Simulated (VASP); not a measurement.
# NiSb (Breithauptite) (P6_3/mmc) in VASP: further runs, part 2 of 2

VASP 6.6.1. The steps go on from the part before.

### Step 3. Xc static, LDA, collinear spin, ferromagnetic start

POSCAR.step1

```
NiSb
1.0
    3.9668936185      0.0000000000      0.0000000000
   -1.9834468093      3.4354306478      0.0000000000
    0.0000000000      0.0000000000      5.1706963663
Sb Ni
2 2
Direct
    0.6666666667      0.3333333333      0.7500000000
    0.3333333333      0.6666666667      0.2500000000
    0.0000000000      0.0000000000      0.5000000000
    0.0000000000      0.0000000000      0.0000000000
```

POSCAR.step2

```
NiSb
1.0
    3.9280000000      0.0000000000      0.0000000000
   -1.9640000000      3.4017477861      0.0000000000
    0.0000000000      0.0000000000      5.1200000000
Sb Ni
2 2
Direct
    0.6666666700      0.3333333300      0.7500000000
    0.3333333300      0.6666666700      0.2500000000
    0.0000000000      0.0000000000      0.5000000000
    0.0077481100      0.0077481100      0.0077481100
```

INCAR

```
ALGO     = Normal         # electronic algorithm
EDIFF    = 1E-7           # SCF threshold, eV
ENCUT    = 520            # plane-wave cutoff, eV
GGA      = CA             # functional
GGA_COMPAT= False        
ISIF     = 2              # what is computed and relaxed
ISMEAR   = 0              # smearing method
ISPIN    = 2              # spin polarisation
KPAR     = 4            
LASPH    = True           # aspherical terms in the spheres
LCHARG   = False          # write CHGCAR
LMAXMIX  = 4              # l up to which the mixer works
LORBIT   = 11             # projections on sites
LREAL    = False          # projectors in reciprocal space
LWAVE    = False          # write WAVECAR
MAGMOM   = 0 0 1 1        # initial moments
NBANDS   = 27             # bands
NELM     = 150            # most SCF steps
PREC     = Accurate       # precision mode
SIGMA    = 0.02           # smearing width, eV
VOSKOWN  = 0
```

KPOINTS

```
k-points
0
Gamma
  9 9 6
```

Potentials or basis: VASP PAW LDA potentials, release 64 (Sb, Ni).

Started as:

```sh
cat potpaw_LDA.64/Sb/POTCAR potpaw_LDA.64/Ni/POTCAR > POTCAR
cp POSCAR.step1 POSCAR
mpirun -np 4 vasp_std > vasp.out
rm WAVECAR CHG
cp POSCAR.step2 POSCAR
mpirun -np 4 vasp_std > vasp.out
```

OUTCAR:

```text
EDIFF = 1E-7
   ENCUT = 520
   GGA = CA
   ISIF = 2
   ISMEAR = 0
   ISPIN = 2
   LASPH = True
   LORBIT = 11
   LREAL = False
   NELM = 150
   PREC = Accurate

 ion  position               nearest neighbor table
   1  0.667  0.333  0.750-   4 2.60   3 2.60   3 2.60   3 2.60   4 2.62   4 2.65   2 3.42   2 3.42
                             2 3.42   2 3.42   2 3.42   2 3.42
   2  0.333  0.667  0.250-   4 2.56   4 2.59   3 2.60   3 2.60   3 2.60   4 2.61   1 3.42   1 3.42
                             1 3.42   1 3.42   1 3.42   1 3.42
   3  0.000  0.000  0.500-   4 2.52   4 2.60   2 2.60   1 2.60   1 2.60   2 2.60   1 2.60   2 2.60

   4  0.008  0.008  0.008-   3 2.52   2 2.56   2 2.59   3 2.60   1 2.60   2 2.61   1 2.62   1 2.65

  LATTYP: Found a hexagonal cell.
 ALAT       =     3.9280000000
 C/A-ratio  =     1.3034623218

  Lattice vectors:

 A1 = (   3.9280000000,   0.0000000000,   0.0000000000)
 A2 = (  -1.9640000000,   3.4017477861,   0.0000000000)
 A3 = (   0.0000000000,   0.0000000000,   5.1200000000)

Analysis of symmetry for initial positions (statically):
=====================================================================
 Subroutine PRICEL returns:
 Original cell was already a primitive cell.

 Routine SETGRP: Setting up the symmetry group for a
 hexagonal supercell.

 Subroutine GETGRP returns: Found  1 space group operations
 (whereof  1 operations were pure point group operations)
 out of a pool of 24 trial point group operations.

The static configuration has the point symmetry C_1 .

Analysis of symmetry for dynamics (positions and initial velocities):
=====================================================================
 Subroutine PRICEL returns:
 Original cell was already a primitive cell.

 Routine SETGRP: Setting up the symmetry group for a
 hexagonal supercell.

 Subroutine GETGRP returns: Found  1 space group operations
 (whereof  1 operations were pure point group operations)
 out of a pool of 24 trial point group operations.
[... 170 lines left out ...]
  ext. energy  EPLUGINS =         0.00000000
  ---------------------------------------------------
  free energy    TOTEN  =       -24.10296333 eV

  energy without entropy =      -24.10234202  energy(sigma->0) =      -24.10265268

 E-fermi :   9.8483     XC(G=0): -11.7420

 val. band max:        9.8411223677   @ k =  -0.2222   0.1111   0.5000
 cond. band min:       9.8483564444   @ k =   0.0000   0.4444   0.1667
 fundamental gap:      0.0072340767
 Fermi energy:         9.8483304319

 spin component 1

 k-point     1 :       0.0000    0.0000    0.0000
  band No.  band energies     occupation
      1      -3.1052      1.00000
      2       1.4214      1.00000
      3       3.6545      1.00000
      4       5.9300      1.00000
      5       5.9321      1.00000
      6       6.6966      1.00000
[... 709 lines left out ...]
     26      22.1634      0.00000
     27      22.8415      0.00000

 [... further k-points ...]

 spin component 2

 k-point     1 :       0.0000    0.0000    0.0000
  band No.  band energies     occupation
      1      -3.1052      1.00000
      2       1.4214      1.00000
      3       3.6546      1.00000
      4       5.9300      1.00000
      5       5.9321      1.00000
      6       6.6967      1.00000
[... 709 lines left out ...]
     26      22.1634      0.00000
     27      22.8415      0.00000

 [... further k-points ...]
[... 5 lines left out ...]
  --------------------------------------------------------------------------------------
  -------------------------------------------------------------------------------------
  Total       -2.2053368     -2.1548206     -2.4191585     -0.0076101      0.0191535      0.0002484
  in kB      -51.6466265    -50.4635917    -56.6541005     -0.1782199      0.4485545      0.0058177
  external PRESSURE =     -52.9214396 kB  Pullay stress =       0.0000000 kB

 VOLUME and BASIS-vectors are now :
 -----------------------------------------------------------------------------
  energy-cutoff  :      520.00
  volume of cell :       68.41
      direct lattice vectors                 reciprocal lattice vectors
     3.928000000  0.000000000  0.000000000     0.254582485  0.146983266  0.000000000
    -1.964000000  3.401747786  0.000000000     0.000000000  0.293966532  0.000000000
     0.000000000  0.000000000  5.120000000     0.000000000  0.000000000  0.195312500

 POSITION                                       TOTAL-FORCE (eV/Angst)
 -----------------------------------------------------------------------------------
      1.96400      1.13392      3.84000         0.042576      0.066003      0.061431
     -0.00000      2.26783      1.28000         0.046313      0.089338      0.074536
      0.00000      0.00000      2.56000        -0.020717     -0.035741      0.194285
      0.01522      0.02636      0.03967        -0.068172     -0.119599     -0.330253
 -----------------------------------------------------------------------------------
    total drift:                               -0.000040     -0.000045      0.000339

  FREE ENERGIE OF THE ION-ELECTRON SYSTEM (eV)
  ---------------------------------------------------
  free  energy   TOTEN  =       -24.1029633283 eV

  energy  without entropy=      -24.1023420234  energy(sigma->0) =      -24.10265268

 total charge

# of ion       s       p       d       tot
------------------------------------------
    1        1.143   1.225   0.078   2.447
    2        1.140   1.235   0.082   2.456
    3        0.454   0.485   8.485   9.424
    4        0.454   0.485   8.485   9.425
--------------------------------------------------
tot          3.191   3.431  17.130  23.752

 magnetization (x)

# of ion       s       p       d       tot
------------------------------------------
    1        0.000  -0.000   0.000   0.000
    2        0.000  -0.000   0.000   0.000
    3        0.000  -0.000   0.000   0.000
    4        0.000   0.000   0.000   0.000
--------------------------------------------------
tot          0.000  -0.000   0.000   0.000
```

OUTCAR.step1:

```text
EDIFF = 1E-7
   ENCUT = 520
   GGA = CA
   ISIF = 2
[... 1724 lines left out ...]
------------------------------------------
    1        1.146   1.211   0.074   2.431
    2        1.146   1.211   0.074   2.431
    3        0.443   0.458   8.470   9.370
    4        0.443   0.458   8.470   9.370
--------------------------------------------------
tot          3.178   3.337  17.088  23.603

 magnetization (x)

# of ion       s       p       d       tot
------------------------------------------
    1        0.000   0.000  -0.000   0.000
    2        0.000   0.000  -0.000   0.000
    3        0.000   0.000   0.000   0.000
    4        0.000   0.000   0.000   0.000
--------------------------------------------------
tot          0.000   0.000   0.000   0.000
```

OSZICAR.step1:

```text
N       E                     dE             d eps       ncg     rms          rms(c)
DAV:   1     0.173089853348E+03    0.17309E+03   -0.11794E+04  5200   0.114E+03
DAV:   2    -0.142248484584E+02   -0.18731E+03   -0.17592E+03  5282   0.253E+02
DAV:   3    -0.251043867414E+02   -0.10880E+02   -0.10521E+02  6314   0.731E+01
DAV:   4    -0.253544542344E+02   -0.25007E+00   -0.24945E+00  5976   0.102E+01
DAV:   5    -0.253631987452E+02   -0.87445E-02   -0.87438E-02  6641   0.202E+00    0.142E+01
DAV:   6    -0.284656534286E+02   -0.31025E+01   -0.20756E+01  6059   0.796E+01    0.185E+01
DAV:   7    -0.240722394357E+02    0.43934E+01   -0.95342E+00  6303   0.564E+01    0.323E+00
DAV:   8    -0.240697867229E+02    0.24527E-02   -0.71841E-01  7292   0.752E+00    0.245E+00
DAV:   9    -0.240220588504E+02    0.47728E-01   -0.15021E-01  6541   0.558E+00    0.680E-01
DAV:  10    -0.240229092202E+02   -0.85037E-03   -0.46272E-03  6300   0.577E-01    0.303E-01
DAV:  11    -0.240228018228E+02    0.10740E-03   -0.55089E-04  6584   0.295E-01    0.198E-01
DAV:  12    -0.240225276724E+02    0.27415E-03   -0.21956E-04  7075   0.218E-01    0.436E-02
DAV:  13    -0.240225361786E+02   -0.85061E-05   -0.33581E-05  7317   0.544E-02    0.245E-02
DAV:  14    -0.240225359559E+02    0.22266E-06   -0.23067E-06  6773   0.150E-02    0.121E-02
DAV:  15    -0.240225352194E+02    0.73647E-06   -0.12092E-06  6892   0.126E-02    0.331E-03
DAV:  16    -0.240225352095E+02    0.98794E-08   -0.30319E-07  5486   0.438E-03
   1 F= -.24022535E+02 E0= -.24022212E+02  d E =-.647350E-03  mag=     0.0005
```

Run time: 2.3 min. Hardware: 4 MPI ranks of Intel Xeon 6975P-C (Granite Rapids), shared host; peak memory 0.67 GiB.

What came out:

| Property | Result |
| --- | --- |
| Free energy | -24.1030 eV |
| Pressure | -5.3 GPa |
| Largest force | 0.358 eV/Å |
| Band gap on the k mesh | none (metal or under the smearing width) |
| Net moment | 0.00 μB per cell |
| Valence electrons inside the program's atomic spheres | Sb 2.45, 2.46; Ni 9.42, 9.43 |

Forces in eV/Å, atoms in the order of the input:
```
Sb   0.043  0.066  0.061
Sb   0.046  0.089  0.075
Ni  -0.021 -0.036  0.194
Ni  -0.068 -0.120 -0.330
```

Stress tensor (GPa, compression positive):
```
-5.16 -0.02  0.00
-0.02 -5.05  0.04
 0.00  0.04 -5.67
```

Levels at points of the mesh, in eV from the Fermi level:
Spin up:
| k point | band 12 | band 13 | band 14 | band 15 | band 16 | band 17 | band 18 | band 19 |
| --- | --- | --- | --- | --- | --- | --- | --- | --- |
| (0.00, 0.00, 0.00) | -1.31 | 0.01 | 0.64 | 0.65 | 2.53 | 2.54 | 3.20 | 4.04 |
| (0.00, 0.00, 0.50) | -2.01 | 0.21 | 0.33 | 2.10 | 2.11 | 2.12 | 2.14 | 5.21 |
Spin down:
| k point | band 11 | band 12 | band 13 | band 14 | band 15 | band 16 | band 17 | band 18 | band 19 | band 20 |
| --- | --- | --- | --- | --- | --- | --- | --- | --- | --- | --- |
| (0.00, 0.00, 0.00) | -1.31 | -1.31 | 0.01 | 0.64 | 0.65 | 2.53 | 2.54 | 3.20 | 4.04 | 5.32 |
| (0.00, 0.00, 0.50) | -2.01 | -2.01 | 0.21 | 0.33 | 2.10 | 2.11 | 2.12 | 2.14 | 5.21 | 5.30 |

Spin-orbit coupling is left out, which matters for the levels of Sb.

### Step 4. Xc static, LDA, collinear spin, ferromagnetic start

POSCAR.step1 is that of step 3.

POSCAR.step2 is that of step 3.

Edit INCAR of step 3 so:

```diff
@@ -20,2 +20,2 @@
 SIGMA    = 0.02           # smearing width, eV
-VOSKOWN  = 0
+VOSKOWN  = 1
```

KPOINTS is that of step 3.

Potentials or basis: VASP PAW LDA potentials, release 64 (Sb, Ni).

Started as:

```sh
cat potpaw_LDA.64/Sb/POTCAR potpaw_LDA.64/Ni/POTCAR > POTCAR
cp POSCAR.step1 POSCAR
mpirun -np 4 vasp_std > vasp.out
rm WAVECAR CHG
cp POSCAR.step2 POSCAR
mpirun -np 4 vasp_std > vasp.out
```

OUTCAR:

```text
EDIFF = 1E-7
   ENCUT = 520
   GGA = CA
   ISIF = 2
   ISMEAR = 0
   ISPIN = 2
   LASPH = True
   LORBIT = 11
   LREAL = False
   NELM = 150
   PREC = Accurate

 ion  position               nearest neighbor table
   1  0.667  0.333  0.750-   4 2.60   3 2.60   3 2.60   3 2.60   4 2.62   4 2.65   2 3.42   2 3.42
                             2 3.42   2 3.42   2 3.42   2 3.42
   2  0.333  0.667  0.250-   4 2.56   4 2.59   3 2.60   3 2.60   3 2.60   4 2.61   1 3.42   1 3.42
                             1 3.42   1 3.42   1 3.42   1 3.42
   3  0.000  0.000  0.500-   4 2.52   4 2.60   2 2.60   1 2.60   1 2.60   2 2.60   1 2.60   2 2.60

   4  0.008  0.008  0.008-   3 2.52   2 2.56   2 2.59   3 2.60   1 2.60   2 2.61   1 2.62   1 2.65

  LATTYP: Found a hexagonal cell.
 ALAT       =     3.9280000000
 C/A-ratio  =     1.3034623218

  Lattice vectors:

 A1 = (   3.9280000000,   0.0000000000,   0.0000000000)
[... 941 lines left out ...]
      2       1.4214      1.00000
      3       3.6546      1.00000
      4       5.9300      1.00000
      5       5.9321      1.00000
      6       6.6967      1.00000
[... 709 lines left out ...]
     26      22.1634      0.00000
     27      22.8415      0.00000

 [... further k-points ...]
[... 5 lines left out ...]
  --------------------------------------------------------------------------------------
  -------------------------------------------------------------------------------------
  Total       -2.2040392     -2.1535228     -2.4177170     -0.0076121      0.0191539      0.0002483
  in kB      -51.6162367    -50.4331982    -56.6203424     -0.1782681      0.4485642      0.0058141
  external PRESSURE =     -52.8899258 kB  Pullay stress =       0.0000000 kB

 VOLUME and BASIS-vectors are now :
 -----------------------------------------------------------------------------
  energy-cutoff  :      520.00
  volume of cell :       68.41
      direct lattice vectors                 reciprocal lattice vectors
     3.928000000  0.000000000  0.000000000     0.254582485  0.146983266  0.000000000
    -1.964000000  3.401747786  0.000000000     0.000000000  0.293966532  0.000000000
     0.000000000  0.000000000  5.120000000     0.000000000  0.000000000  0.195312500

 POSITION                                       TOTAL-FORCE (eV/Angst)
 -----------------------------------------------------------------------------------
      1.96400      1.13392      3.84000         0.042576      0.066003      0.061434
     -0.00000      2.26783      1.28000         0.046313      0.089337      0.074535
      0.00000      0.00000      2.56000        -0.020717     -0.035741      0.194281
      0.01522      0.02636      0.03967        -0.068172     -0.119599     -0.330250
 -----------------------------------------------------------------------------------
    total drift:                               -0.000039     -0.000045      0.000337

  FREE ENERGIE OF THE ION-ELECTRON SYSTEM (eV)
  ---------------------------------------------------
  free  energy   TOTEN  =       -24.1029633289 eV

  energy  without entropy=      -24.1023420032  energy(sigma->0) =      -24.10265267

 total charge

# of ion       s       p       d       tot
------------------------------------------
    1        1.143   1.225   0.078   2.447
    2        1.140   1.235   0.082   2.456
    3        0.454   0.485   8.485   9.424
    4        0.454   0.485   8.485   9.425
--------------------------------------------------
tot          3.191   3.431  17.130  23.752

 magnetization (x)

# of ion       s       p       d       tot
------------------------------------------
    1        0.000   0.000   0.000   0.000
    2        0.000   0.000   0.000   0.000
    3        0.000   0.000   0.000   0.000
    4        0.000   0.000   0.000   0.000
--------------------------------------------------
tot          0.000   0.000   0.000   0.000
```

OUTCAR.step1:

```text
EDIFF = 1E-7
   ENCUT = 520
   GGA = CA
   ISIF = 2
[... 1724 lines left out ...]
------------------------------------------
    1        1.146   1.211   0.074   2.431
    2        1.146   1.211   0.074   2.431
    3        0.443   0.458   8.470   9.370
    4        0.443   0.458   8.470   9.370
--------------------------------------------------
tot          3.178   3.337  17.088  23.603

 magnetization (x)

# of ion       s       p       d       tot
------------------------------------------
    1        0.000   0.000  -0.000   0.000
    2        0.000   0.000  -0.000   0.000
    3        0.000   0.000   0.000   0.000
    4        0.000   0.000   0.000   0.000
--------------------------------------------------
tot          0.000   0.000   0.001   0.001
```

It took 2.3 min on 4 MPI ranks of Intel Xeon 6975P-C (Granite Rapids), shared host; peak memory 0.67 GiB.

Results:

- Free energy: -24.1030 eV
- Pressure: -5.3 GPa
- Largest force: 0.358 eV/Å
- Band gap on the k mesh: none (metal or under the smearing width)
- Net moment: 0.00 μB per cell
- Valence electrons inside the program's atomic spheres: Sb 2.45, 2.46; Ni 9.42, 9.43

Forces in eV/Å, atoms in the order of the input:
```
Sb   0.043  0.066  0.061
Sb   0.046  0.089  0.075
Ni  -0.021 -0.036  0.194
Ni  -0.068 -0.120 -0.330
```
